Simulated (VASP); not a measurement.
## NdMg2: molecular dynamics

Wanted: temperature, pressure and structure of NdMg2 along a short trajectory. The start is a cell from a database of measured crystal structures.

Calculated with VASP 6.6.1; PBEsol, 4f electrons in the core; plane waves and PAW (Nd_3, Mg).

Most raw output is cut from this account.

## 1. The starting structure

It takes space group Fd-3m (No. 227, cubic). The conventional cell has a = 8.671 Å, b = 8.671 Å, c = 8.671 Å, α = 90.00°, β = 90.00°, γ = 90.00°. Nearest to Nd lie 12 Mg at 3.59 Å and 4 Nd at 3.75 Å. Mg has 6 Mg at 3.07 Å and 6 Nd at 3.59 Å nearest. Farther neighbours are not listed.

Coordinates:

```xyz
6
Lattice="0.0000 4.3355 4.3355 4.3355 0.0000 4.3355 4.3355 4.3355 0.0000" Properties=species:S:1:pos:R:3 pbc="T T T"
Nd    6.5032    6.5032    6.5032
Nd    4.3355    4.3355    4.3355
Mg    3.2516    1.0839    3.2516
Mg    3.2516    3.2516    1.0839
Mg    1.0839    3.2516    3.2516
Mg    1.0839    1.0839    1.0839
```

## 2. Relax the host

First cell and atoms are relaxed at a raised cutoff, so that later runs start from this functional's own cell.

The input, INCAR:

```
SYSTEM = NdMg2
PREC = Accurate
ENCUT = 350
EDIFF = 1E-06
NELM = 120
ISMEAR = 1
SIGMA = 0.15
LREAL = .FALSE.
ALGO = Normal
GGA = PS
NBANDS = 21
LORBIT = 11
LWAVE = .FALSE.
LCHARG = .FALSE.
KPAR = 4
IBRION = 2
NSW = 40
ISIF = 3
EDIFFG = -0.02
POTIM = 0.4
```

The input, POSCAR:

```
NdMg2
1.0
    0.0000000000      4.3355000000      4.3355000000
    4.3355000000      0.0000000000      4.3355000000
    4.3355000000      4.3355000000      0.0000000000
Nd Mg
2 4
Direct
    0.7500000000      0.7500000000      0.7500000000
    0.5000000000      0.5000000000      0.5000000000
    0.1250000000      0.6250000000      0.1250000000
    0.1250000000      0.1250000000      0.6250000000
    0.6250000000      0.1250000000      0.1250000000
    0.1250000000      0.1250000000      0.1250000000
```

The input, KPOINTS:

```
Automatic mesh
0
Gamma
5 5 5
0 0 0
```

Potentials, in the order of the species: Nd_3 and Mg (PBE family, release 64).

On the command line:

```sh
$ mpirun -np 4 vasp_std
```

Wall time 18 s (4 MPI ranks of AMD EPYC 9R45, shared host); peak memory 0.92 GiB.

The data set Nd_3 holds the 4f electrons frozen in the core, so no f bands or f moments appear. The k-mesh is coarse for a metal. The PAW data sets were made with PBE, which is usual practice but a small mismatch for other functionals. The run keeps the 48 symmetry operations of its start, so it cannot find a distortion of lower symmetry.

The steps of the relaxation:

```
step  energy less that of the first step (eV)  largest force (eV/Å)  pressure (GPa)  volume (Å³)
   1                                   0.0000                0.0000           -1.30       162.98
   2                                  -0.0212                0.0000           -0.32       158.85
   3                                  -0.0225                0.0000           -0.01       157.65
```

```csv
"conventional cell, symmetrised",before,after,change
a (Å),8.671,8.575,-1.1 %
b (Å),8.671,8.575,-1.1 %
c (Å),8.671,8.575,-1.1 %
volume (Å³/atom),27.16,26.28,-3.3 %
```

The relaxed structure:

```
Nd Mg
1.0
     0.00000    4.28767    4.28767
     4.28767    0.00000    4.28767
     4.28767    4.28767    0.00000
Nd Mg
2 4
Direct
  0.75000 0.75000 0.75000
  0.50000 0.50000 0.50000
  0.12500 0.62500 0.12500
  0.12500 0.12500 0.62500
  0.62500 0.12500 0.12500
  0.12500 0.12500 0.12500
```

Numbers from this step:

* electronic cycles: 30
* electrons: 30
* free energy (TOTEN): -17.78 eV
* energy at zero smearing: -17.79 eV
* Fermi energy: 2.865 eV
* metallic: yes

The run ended after 3 ionic steps, 0.022 eV below its first step, once forces and stress met EDIFFG = -0.02.

## 3. Molecular dynamics

System of this step: NdMg2. It takes space group Fd-3m (No. 227, cubic). The conventional cell has a = 8.575 Å, b = 8.575 Å, c = 8.575 Å, α = 90.00°, β = 90.00°, γ = 90.00°. Nearest to Nd lie 12 Mg at 3.56 Å and 4 Nd at 3.71 Å. Nearest to Mg lie 6 Mg at 3.03 Å and 6 Nd at 3.56 Å. Farther neighbours are not listed.

Few k-points, a looser threshold and, at fixed cell, a modest cutoff make many steps affordable, at some cost in the accuracy of forces and more in that of pressure. The electronic smearing is set to the highest ionic temperature of the stage, and to no less than 300 K.

The input, INCAR:

```
SYSTEM = NdMg2
PREC = Normal
ENCUT = 220
EDIFF = 1E-04
NELM = 120
ISMEAR = -1
SIGMA = 0.0517
LREAL = Auto
ALGO = VeryFast
GGA = PS
NBANDS = 84
LWAVE = .FALSE.
LCHARG = .FALSE.
NCORE = 4
IBRION = 0
NSW = 150
POTIM = 2
TEBEG = 600
TEEND = 600
ISYM = 0
ISIF = 2
NELMIN = 4
MAXMIX = 40
NBLOCK = 1
RANDOM_SEED = 4983 0 0
NWRITE = 1
MDALGO = 1
ANDERSEN_PROB = 0
```

The input, POSCAR:

```
NdMg2
1.0
    8.5753445526      0.0000000000      0.0000000000
    0.0000000000      8.5753445526      0.0000000000
    0.0000000000      0.0000000000      8.5753445526
Nd Mg
8 16
Direct
    0.7500000000      0.7500000000      0.7500000000
    0.2500000000      0.2500000000      0.7500000000
    0.2500000000      0.7500000000      0.2500000000
    0.7500000000      0.2500000000      0.2500000000
    0.5000000000      0.5000000000      0.5000000000
    0.0000000000      0.0000000000      0.5000000000
    0.0000000000      0.5000000000      0.0000000000
    0.5000000000      0.0000000000      0.0000000000
    0.3750000000      0.1250000000      0.3750000000
    0.8750000000      0.6250000000      0.3750000000
    0.8750000000      0.1250000000      0.8750000000
    0.3750000000      0.6250000000      0.8750000000
    0.3750000000      0.3750000000      0.1250000000
    0.8750000000      0.8750000000      0.1250000000
    0.8750000000      0.3750000000      0.6250000000
    0.3750000000      0.8750000000      0.6250000000
    0.1250000000      0.3750000000      0.3750000000
    0.6250000000      0.8750000000      0.3750000000
    0.6250000000      0.3750000000      0.8750000000
    0.1250000000      0.8750000000      0.8750000000
    0.1250000000      0.1250000000      0.1250000000
    0.6250000000      0.6250000000      0.1250000000
    0.6250000000      0.1250000000      0.6250000000
    0.1250000000      0.6250000000      0.6250000000
```

The input, KPOINTS:

```
Automatic mesh
0
Monkhorst-Pack
2 2 2
0 0 0
```

On the command line:

```sh
$ mpirun -np 4 vasp_std
```

Elapsed: 5.3 min, on 4 MPI ranks; peak memory 0.53 GiB.

The trajectory, sampled:

```csv
time (fs),T (K),potential (meV/atom),conserved (meV/atom)
2.0,600,0.0,0.00
22.0,411,23.5,0.02
42.0,196,50.0,0.04
62.0,259,42.3,-0.01
82.0,340,32.1,-0.04
102.0,317,35.0,-0.06
122.0,286,38.8,-0.08
142.0,239,44.7,-0.08
160.0,243,44.1,-0.09
180.0,283,39.1,-0.11
200.0,247,43.7,-0.09
220.0,249,43.4,-0.10
240.0,389,26.0,-0.14
260.0,456,17.7,-0.18
280.0,345,31.4,-0.08
300.0,316,35.3,0.07
```

Mean square displacement at the end: Nd 0.029 Å², Mg 0.038 Å².

Positions (Å) and forces (eV/Å) at 300.0 fs:

```xyz
24
Lattice="8.575 0.000 0.000 0.000 8.575 0.000 0.000 0.000 8.575" Properties=species:S:1:pos:R:3:forces:R:3 pbc="T T T"
Nd    6.516    6.499    6.351   -0.230    0.059    0.215
Nd    2.194    2.221    6.376   -0.017   -0.337    0.180
Nd    2.235    6.558    2.119   -0.195   -0.164    0.034
Nd    6.573    2.288    2.076   -0.252   -0.205    0.071
Nd    4.145    4.259    4.202    0.034   -0.230    0.320
Nd    0.075    8.407    4.308   -0.264   -0.024    0.103
Nd    8.543    4.326    0.065   -0.238   -0.365    0.149
Nd    4.129    8.434    0.128    0.043   -0.021   -0.151
Mg    3.224    0.969    3.372   -0.078    0.203   -0.395
Mg    7.383    5.273    3.222    0.525    0.179    0.170
Mg    7.428    1.116    7.643    0.024    0.004   -0.387
Mg    2.989    5.242    7.500    0.598    0.265    0.291
Mg    3.294    3.140    1.176   -0.110    0.103   -0.177
Mg    7.346    7.602    1.091    0.155   -0.210    0.232
Mg    7.501    3.118    5.419    0.299    0.431   -0.049
Mg    3.250    7.357    5.335   -0.126    0.209    0.370
Mg    1.124    3.107    3.162   -0.250    0.674    0.627
Mg    5.241    7.317    3.208    0.304    0.366    0.013
Mg    5.223    3.197    7.566    0.311   -0.138   -0.437
Mg    0.938    7.520    7.697    0.379    0.032   -0.415
Mg    1.048    1.228    1.205   -0.013   -0.783   -0.618
Mg    5.444    5.236    1.039   -0.386    0.418   -0.123
Mg    5.542    1.200    5.083   -0.408   -0.531    0.471
Mg    0.992    5.296    5.483   -0.104    0.060   -0.490
```

Numbers from this step:

```
electronic cycles                          : 636
electrons                                  : 120
mean temperature over the second half      : 315.9 K
mean potential energy over the second half : -2.899 eV/atom
drift of conserved energy                  : 0.4451 meV/atom/ps
```

Second half of the stage. Pair distribution g(r) against r; read off at these points:

```csv
r (Å),Mg-Mg,Mg-Nd,Nd-Nd
0.04,0,0,0
0.30,0,0,0
0.64,0,0,0
0.90,0,0,0
1.16,0,0,0
1.41,0,0,0
1.76,0,0,0
2.01,0,0,0
2.27,0,0,0
2.61,0,0,0
2.87,2.99,0,0
3.04,6.85,0,0
3.13,4.39,0.098,0
3.39,0.126,4.25,0.882
3.73,0,4.68,2.53
3.99,0,0.212,0.818
4.24,0,0,0.187
4.59,0,0,0
4.84,0.128,0,0
5.10,1.94,0.042,0
5.27,3.85,0.823,0
5.36,2.90,1.97,0
5.70,0.122,2.72,1.2
5.96,2.28,0.288,3.64
```

From every step, with the plain mean of all displacements taken off; figures from the saved frames alone differ a little. Mean square displacement against time:

```csv
time (fs),Nd (Å²),Mg (Å²)
10,0.0012,0.0057
20,0.0046,0.0198
30,0.0099,0.0355
40,0.0163,0.0459
50,0.0233,0.048
60,0.0301,0.0432
70,0.0365,0.0356
80,0.0424,0.0288
90,0.0477,0.0249
100,0.0527,0.0236
110,0.0575,0.0241
120,0.0621,0.0257
130,0.0664,0.0277
140,0.07,0.0293
150,0.0728,0.0297
160,0.0742,0.0292
170,0.074,0.029
180,0.072,0.0307
190,0.0682,0.0343
200,0.063,0.0383
210,0.0567,0.0402
220,0.05,0.038
230,0.0435,0.0321
240,0.0377,0.0251
250,0.0333,0.0204
260,0.0304,0.0203
270,0.0291,0.0243
280,0.0292,0.0297
290,0.0306,0.0333
```

## 4. Summary of results

```
stage 1 (nve, 600 to 600 K) : mean temperature over the second half 316 K
```

Over the second half of the last stage the temperature averages 316 K (started at 600 K, with no thermostat). The stage lasts 298 fs, and over its second half the mean square displacements average 0.050 Å² for Nd and 0.030 Å² for Mg. In the last stage all atoms vibrate about fixed places. The run is short and the cell small, so averages carry sampling noise and a crystal can overheat past its melting point. Pair distances beyond half the cell's width count periodic images.

[Lines on the potential files, build, host, timing and source positions are cut from VASP's logs without a mark.]

[Logs are printed without paths, hosts, clocks, repeated set-up lines and the standing remarks that a program may print on its own settings, such as how far it seeks lower states.]

[Hosts, paths, dates, database ids (printed as entryN), source tags and the programs' standing remarks are cut or masked in the printed files.]

[Runs that stopped without an error message from VASP are left out.]
